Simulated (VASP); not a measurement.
# Si (I4/mmm) in VASP: a series of runs

The runs below take Si through single point, with RPBE.

Program: VASP 6.6.1. These are calculated values, not measurements. Logs are shortened: lines on timing, memory, paths and dates and some standing lists are left out, and cuts for length are marked.

## 1. The cell of the first run

The structure is tetragonal, space group I4/mmm (No. 139). Conventional cell: a = 3.254 Å, b = 3.254 Å, c = 2.641 Å, α = 90.00°, β = 90.00°, γ = 90.00°. Si (site symmetry 4/mmm) has 14 Si at 2.64 to 3.25 Å within 3.5 Å.

## 2. Single point, RPBE

INCAR reads:

```
PREC     = Accurate       # precision mode
ENCUT    = 500            # plane-wave cutoff, eV
EDIFF    = 1E-6           # SCF threshold, eV
ISMEAR   = 0              # smearing method
SIGMA    = 0.5            # smearing width, eV
LREAL    = False          # projectors in reciprocal space
LASPH    = True           # aspherical terms in the spheres
NELM     = 120            # most SCF steps
ALGO     = Normal         # electronic algorithm
ISIF     = 2              # what is computed and relaxed
LWAVE    = False          # write WAVECAR
LCHARG   = False          # write CHGCAR
GGA      = RP             # functional
NBANDS   = 8              # bands
GGA_COMPAT= False
```

KPOINTS reads:

```
Automatic mesh
0
Gamma
  6 6 6
  0.5 0.5 0.5
```

POSCAR reads:

```
Si
1.0
   -1.6269150000      1.6269150000      1.3203300000
    1.6269150000     -1.6269150000      1.3203300000
    1.6269150000      1.6269150000     -1.3203300000
Si
1
Direct
    0.0000000000      0.0000000000      0.0000000000
```

Potentials or basis: VASP PAW PBE potentials, release 64 (Si).

Launch:

```console
cat potpaw_PBE.64/Si/POTCAR > POTCAR
mpirun -np 1 vasp_std > vasp.out
```

OUTCAR:

```text
PREC = Accurate
   ENCUT = 500
   EDIFF = 1E-6
   ISMEAR = 0
   LREAL = False
   LASPH = True
   NELM = 120
   ISIF = 2
   GGA = RP

 ion  position               nearest neighbor table
   1  0.000  0.000  0.000-

  LATTYP: Found a body centered tetragonal cell.
 ALAT       =     3.2538300000
 C/A-ratio  =     0.8115543836

  Lattice vectors:

 A1 = (  -1.6269150000,   1.6269150000,   1.3203300000)
 A2 = (   1.6269150000,  -1.6269150000,   1.3203300000)
 A3 = (   1.6269150000,   1.6269150000,  -1.3203300000)

Analysis of symmetry for initial positions (statically):
=====================================================================
 Subroutine PRICEL returns:
 Original cell was already a primitive cell.

 Routine SETGRP: Setting up the symmetry group for a
 body centered tetragonal supercell.

 Subroutine GETGRP returns: Found 16 space group operations
 (whereof 16 operations were pure point group operations)
 out of a pool of 16 trial point group operations.

The static configuration has the point symmetry D_4h.

Analysis of symmetry for dynamics (positions and initial velocities):
=====================================================================
 Subroutine PRICEL returns:
 Original cell was already a primitive cell.

 Routine SETGRP: Setting up the symmetry group for a
 body centered tetragonal supercell.

 Subroutine GETGRP returns: Found 16 space group operations
 (whereof 16 operations were pure point group operations)
 out of a pool of 16 trial point group operations.

The dynamic configuration has the point symmetry D_4h.

 Subroutine INISYM returns: Found 16 space group operations
 (whereof 16 operations are pure point group operations),
 and found     1 'primitive' translations

----------------------------------------------------------------------------------------

                                     Primitive cell

  volume of cell :      13.9789

  direct lattice vectors                    reciprocal lattice vectors
    -1.626915000  1.626915000  1.320330000     0.000000000  0.307330131  0.378693205
     1.626915000 -1.626915000  1.320330000     0.307330131  0.000000000  0.378693205
     1.626915000  1.626915000 -1.320330000     0.307330131  0.307330131  0.000000000

  length of vectors
     2.652729942  2.652729942  2.652729942     0.487709292  0.487709292  0.434630439

  position of ions in fractional coordinates (direct lattice)
     0.000000000  0.000000000  0.000000000

  ion indices of the primitive-cell ions
   primitive index   ion index
                 1           1

----------------------------------------------------------------------------------------

 KPOINTS: Automatic mesh

Automatic generation of k-mesh.
 Grid dimensions read from file:
 generate k-points for:    6    6    6

 Generating k-lattice:

  Cartesian coordinates                     Fractional coordinates (reciprocal lattice)
     0.000000000  0.051221688  0.063115534     0.166666667 -0.000000000  0.000000000
     0.051221688  0.000000000  0.063115534    -0.000000000  0.166666667  0.000000000
     0.051221688  0.051221688  0.000000000     0.000000000  0.000000000  0.166666667

  Length of vectors
     0.081284882  0.081284882  0.072438407

  Shift w.r.t. Gamma in fractional coordinates (k-lattice)
     0.500000000  0.500000000  0.500000000

 Subroutine IBZKPT returns following result:
 ===========================================

 Found     28 irreducible k-points:

 Following reciprocal coordinates:
            Coordinates               Weight
  0.083333  0.083333  0.083333      8.000000
  0.250000  0.083333  0.083333     16.000000
  0.416667  0.083333  0.083333      8.000000
 -0.083333  0.083333  0.083333      4.000000
  0.250000  0.250000  0.083333      8.000000
  0.416667  0.250000  0.083333     16.000000
[... 16 lines left out ...]
 -0.250000  0.416667  0.250000      8.000000
 -0.416667 -0.416667  0.250000      8.000000
 [... further k-points ...]
   k-points           NKPTS =     28   k-points in BZ     NKDIM =     28   number of bands    NBANDS=      8
   number of dos      NEDOS =    301   number of ions     NIONS =      1
   total plane-waves  NPLWV =   8000
   dimension x,y,z NGX =    20 NGY =   20 NGZ =   20
   dimension x,y,z NGXF=    40 NGYF=   40 NGZF=   40
   ions per type =               1
   NGX,Y,Z   is equivalent  to a cutoff of  12.53, 12.53, 12.53 a.u.
   NGXF,Y,Z  is equivalent  to a cutoff of  25.07, 25.07, 25.07 a.u.
 SYSTEM =  unknown system
   PREC   = accura    normal or accurate (medium, high low for compatibility)
   ISTART =      0    job   : 0-new  1-cont  2-samecut
   ICHARG =      2    charge: 1-file 2-atom 10-const
   ISPIN  =      1    spin polarized calculation?
   LNONCOLLINEAR =      F non collinear calculations
   LSORBIT =      F    spin-orbit coupling
   LASPH  =      T    aspherical Exc in radial PAW
   ENCUT  =  500.0 eV  36.75 Ry    6.06 a.u.   4.84  4.84  4.84*2*pi/ulx,y,z
   NELM   =    120;   NELMIN=  2; NELMDL= -5     # of ELM steps
   EDIFF  = 0.1E-05   stopping-criterion for ELM
   LREAL  =      F    real-space projection
   EDIFFG = 0.1E-04   stopping-criterion for IOM
   NSW    =      0    number of steps for IOM
   IBRION =     -1    ionic relax: 0-MD 1-quasi-New 2-CG
   NFREE  =      0    steps in history (QN), initial steepest desc. (CG)
   ISIF   =      2    stress and relaxation
   ISYM   =      2    0-nonsym 1-usesym 2-fastsym
   POTIM  = 0.5000    time-step for ionic-motion
   TEBEG  =    0.0;   TEEND  =   0.0 temperature during run
   PSTRESS=    0.0 pullay stress
   NELECT =       4.0000    total number of electrons
   NUPDOWN=      -1.0000    fix difference up-down
   EMIN   =  10.00;   EMAX   =-10.00  energy-range for DOS
   EFERMI =   0.00;   METHOD = LEGACY
   ISMEAR =     0;   SIGMA  =   0.50  broadening in eV -4-tet -1-fermi 0-gaus
   EFERMI_NEDOS =   21; number of points for ismear=-14 and -15
   IALGO  =     38    algorithm
   IMIX   =      4    mixing-type and parameters
     AMIX     =   0.40;   BMIX     =  1.00
     AMIX_MAG =   1.60;   BMIX_MAG =  1.00
  volume/ion in A,a.u.               =      13.98        94.33
  Fermi-wavevector in a.u.,A,eV,Ry     =   1.078791  2.038620 15.834333  1.163791
  Thomas-Fermi vector in A             =   2.214739
   LORBIT       =      0    0 simple, 1 ext, 2 COOP (PROOUT), +10 PAW based schemes
   GGA     = RP    functional components
   LHFCALC =     F    Hartree Fock is set to
   AEXX    =    0.0000 exact exchange contribution
   IVDW    =     0    specifies the selected vdW correction
   LEPSILON=     F    determine dielectric tensor
   LRPA    =     F    only Hartree local field effects (RPA)
 non-spin polarized calculation
 Gauss-broadening in eV      SIGMA  =   0.50
  energy-cutoff  :      500.00
  volume of cell :       13.98
 maximum number of plane-waves:       362
   NGX =  9   NGY =  9   NGZ =  9

 number of electron       3.9999999 magnetization

 Free energy of the ion-electron system (eV)
  ---------------------------------------------------
  ext. energy  EPLUGINS =         0.00000000
  ---------------------------------------------------
  free energy    TOTEN  =        -4.67891310 eV

  energy without entropy =       -4.61591116  energy(sigma->0) =       -4.64741213

 E-fermi :  10.6210     XC(G=0): -11.3101

 val. band max:       10.4397389356   @ k =  -0.4167  -0.4167   0.4167
 cond. band min:      10.6585018374   @ k =  -0.4167   0.4167   0.4167
 fundamental gap:      0.2187629018
 Fermi energy:        10.6210238978

 k-point     1 :       0.0833    0.0833    0.0833
  band No.  band energies     occupation
      1      -2.7518      2.00000
      2      14.5537      0.00000
      3      18.1401      0.00000
      4      19.2085      0.00000
      5      22.8748      0.00000
      6      23.4207      0.00000
      7      26.8681      0.00000
      8      29.0085      0.00000

 k-point     2 :       0.2500    0.0833    0.0833
  band No.  band energies     occupation
      1       0.0929      2.00000
      2      11.0541      0.22063
      3      13.0901      0.00000
      4      15.2711      0.00000
      5      21.6915      0.00000
      6      23.8813      0.00000
      7      28.7227      0.00000
      8      30.0647      0.00000

 k-point     3 :       0.4167    0.0833    0.0833
  band No.  band energies     occupation
      1       4.5320      2.00000
      2       4.9753      2.00000
      3      13.2512      0.00000
      4      13.3633      0.00000
      5      21.4982      0.00000
      6      22.6540      0.00000
      7      29.6757      0.00000
      8      32.6794      0.00000

 k-point     4 :      -0.0833    0.0833    0.0833
  band No.  band energies     occupation
      1      -3.7092      2.00000
      2      16.8682      0.00000
      3      18.9028      0.00000
      4      22.5658      0.00000
      5      24.0819      0.00000
      6      24.5163      0.00000
      7      26.2190      0.00000
      8      27.4077      0.00000

 k-point     5 :       0.2500    0.2500    0.0833
  band No.  band energies     occupation
      1       4.0039      2.00000
      2       7.9274      2.00000
      3       8.8929      2.00000
      4      12.6815      0.00000
      5      24.2835      0.00000
      6      26.1069      0.00000
      7      28.8664      0.00000
      8      31.0090      0.00000
[... 177 lines left out ...]
 k-point    22 :      -0.4167    0.4167    0.2500
  band No.  band energies     occupation
      1       2.2409      2.00000
      2       6.6951      2.00000
      3      15.3634      0.00000
      4      16.5018      0.00000
      5      18.9720      0.00000
      6      19.9328      0.00000
      7      28.6310      0.00000
      8      31.9727      0.00000

 k-point    23 :      -0.2500    0.4167    0.2500
  band No.  band energies     occupation
      1       2.4551      2.00000
      2      10.1738      1.79415
      3      11.2683      0.06713
      4      12.5672      0.00000
      5      19.9859      0.00000
      6      24.0981      0.00000
      7      27.0168      0.00000
      8      29.8674      0.00000

 k-point    24 :      -0.4167   -0.4167    0.2500
  band No.  band energies     occupation
      1       5.6471      2.00000
      2       6.5384      2.00000
      3      10.6604      0.91127
      4      14.2413      0.00000
      5      16.0485      0.00000
      6      23.4909      0.00000
      7      27.5432      0.00000
      8      33.8248      0.00000

 [... further k-points ...]

------------------------ aborting loop because EDIFF is reached ----------------------------------------

  FORCE on cell =-STRESS in cart. coord.  units (eV):
  Direction    XX          YY          ZZ          XY          YZ          ZX
  --------------------------------------------------------------------------------------
  -------------------------------------------------------------------------------------
  Total        0.7331337      0.7331337      0.0914183      0.0000000      0.0000000     -0.0000000
  in kB       84.0275163     84.0275163     10.4778329      0.0000000      0.0000000     -0.0000000
  external PRESSURE =      59.5109552 kB  Pullay stress =       0.0000000 kB

 VOLUME and BASIS-vectors are now :
 -----------------------------------------------------------------------------
  energy-cutoff  :      500.00
  volume of cell :       13.98
      direct lattice vectors                 reciprocal lattice vectors
    -1.626915000  1.626915000  1.320330000     0.000000000  0.307330131  0.378693205
     1.626915000 -1.626915000  1.320330000     0.307330131  0.000000000  0.378693205
     1.626915000  1.626915000 -1.320330000     0.307330131  0.307330131  0.000000000

 POSITION                                       TOTAL-FORCE (eV/Angst)
 -----------------------------------------------------------------------------------
      0.00000      0.00000      0.00000        -0.000000     -0.000000      0.000000
 -----------------------------------------------------------------------------------
    total drift:                               -0.000000      0.000000      0.000000

  FREE ENERGIE OF THE ION-ELECTRON SYSTEM (eV)
  ---------------------------------------------------
  free  energy   TOTEN  =        -4.6789131023 eV

  energy  without entropy=       -4.6159111612  energy(sigma->0) =       -4.64741213
```

Wall time 6.2 s (1 thread of AMD EPYC 7R13, shared host); peak memory 0.08 GiB.

Results:

```
Free energy            : -4.6789 eV
Pressure               : 6.0 GPa
Band gap on the k mesh : zero (band 2 reaches 20.26 eV, above the bottom of band 3 at 8.20 eV)
```

Caveat: the k points lie up to 0.51 Å⁻¹ apart; the PAW data sets were made with another functional, which shifts forces and pressure a little.

## 3. Single point, RPBE

INCAR reads:

```
SYSTEM = Si
PREC = Accurate
ENCUT = 500
EDIFF = 1E-6
ISMEAR = 0
SIGMA = 0.3
LREAL = .FALSE.
LASPH = .TRUE.
NELM = 120
ALGO = Normal
ISIF = 2
LWAVE = .FALSE.
LCHARG = .FALSE.
GGA = RP
NBANDS = 8
GGA_COMPAT = .FALSE.
```

KPOINTS is that of step 2.

POSCAR is that of step 2.

Potentials or basis: VASP PAW PBE potentials, release 64 (Si).

Launch:

```console
cat potpaw_PBE.64/Si/POTCAR > POTCAR
mpirun -np 1 vasp_std > vasp.out
```

Run time: 6.8 s. Hardware: 1 thread of AMD EPYC 7R13, shared host; peak memory 0.08 GiB.

It converged, with:

* Free energy: -4.6577 eV
* Pressure: 6.3 GPa
* Band gap on the k mesh: zero (band 2 reaches 20.26 eV, above the bottom of band 3 at 8.20 eV)

Stress tensor (GPa, compression positive):
```
8.93 0.00 0.00
0.00 8.93 0.00
0.00 0.00 0.98
```

Levels at points of the mesh, in eV from the Fermi level:
```
           k point  band 1  band 2  band 3  band 4  band 5  band 6  band 7
(0.08, 0.08, 0.08)  -13.43    3.88    7.47    8.53   12.20   12.75   16.19
```

Caveat: the k points lie up to 0.51 Å⁻¹ apart; the PAW data sets were made with another functional, which shifts forces and pressure a little.

## 4. Single point, RPBE

INCAR reads:

```
SYSTEM = Si
PREC = Accurate
ENCUT = 500
EDIFF = 1E-6
ISMEAR = 0
SIGMA = 0.2
LREAL = .False.
LASPH = .True.
NELM = 120
ALGO = Normal
ISIF = 2
LWAVE = .False.
LCHARG = .False.
GGA = RP
NBANDS = 8
GGA_COMPAT = .False.
```

KPOINTS is that of step 3.

POSCAR is that of step 3.

Launch:

```console
cat potpaw_PBE.64/Si/POTCAR > POTCAR
mpirun -np 1 vasp_std > vasp.out
```

Wall time 6.7 s (1 thread of AMD EPYC 7R13, shared host); peak memory 0.08 GiB.

Results (log left out):

* Free energy: -4.6500 eV
* Pressure: 6.5 GPa
* Band gap on the k mesh: zero (band 2 reaches 20.26 eV, above the bottom of band 3 at 8.20 eV)

Stress tensor (GPa, compression positive):
```
8.79 0.00 0.00
0.00 8.79 0.00
0.00 0.00 1.97
```

Levels at points of the mesh, in eV from the Fermi level:
```csv
k point,band 1,band 2,band 3,band 4,band 5,band 6
"(0.08, 0.08, 0.08)",-13.45,3.85,7.44,8.51,12.18,12.72
```

Caveat: the k points lie up to 0.51 Å⁻¹ apart; the PAW data sets were made with another functional, which shifts forces and pressure a little.

## 5. Single point, RPBE

INCAR reads:

```
  ALGO = Normal
  EDIFF = 1E-6
  ENCUT = 500
  GGA = RP
  GGA_COMPAT = F
  ISIF = 2
  ISMEAR = 0
  LASPH = T
  LCHARG = F
  LREAL = F
  LWAVE = F
  NBANDS = 8
  NELM = 120
  PREC = Accurate
  SIGMA = 0.1
```

KPOINTS is that of step 4.

POSCAR is that of step 4.

Launch:

```console
cat potpaw_PBE.64/Si/POTCAR > POTCAR
mpirun -np 1 vasp_std > vasp.out
```

It took 6.1 s on 1 thread of AMD EPYC 7R13, shared host; peak memory 0.08 GiB.

It converged, with:

| Quantity | Value |
| --- | --- |
| Free energy | -4.6445 eV |
| Pressure | 6.7 GPa |
| Band gap on the k mesh | zero (band 2 reaches 20.26 eV, above the bottom of band 3 at 8.20 eV) |

Stress tensor (GPa, compression positive):
```
8.35 0.00 0.00
0.00 8.35 0.00
0.00 0.00 3.53
```

Levels at points of the mesh, in eV from the Fermi level:
| k point | band 1 | band 2 | band 3 | band 4 | band 5 | band 6 |
| --- | --- | --- | --- | --- | --- | --- |
| (0.08, 0.08, 0.08) | -13.45 | 3.85 | 7.44 | 8.51 | 12.17 | 12.72 |

Caveat: the k points lie up to 0.51 Å⁻¹ apart; the PAW data sets were made with another functional, which shifts forces and pressure a little.

## 6. Overview

```csv
smearing,gap on the mesh (eV),pressure (GPa)
gaussian 0.5 eV,none,6.0
gaussian 0.3 eV,none,6.3
gaussian 0.2 eV,none,6.5
gaussian 0.1 eV,none,6.7
```

Alike in all rows: task single point; level RPBE; potentials or basis VASP PAW PBE potentials, release 64 (Si); no spin polarisation; cell as given; k mesh 6 × 6 × 6, shifted; cutoff (eV) 500.

Caveats: all runs use coarse meshes; the PAW data sets were made with another functional, which shifts forces and pressure a little.

Absolute energies hang on the potentials; compare differences alone.
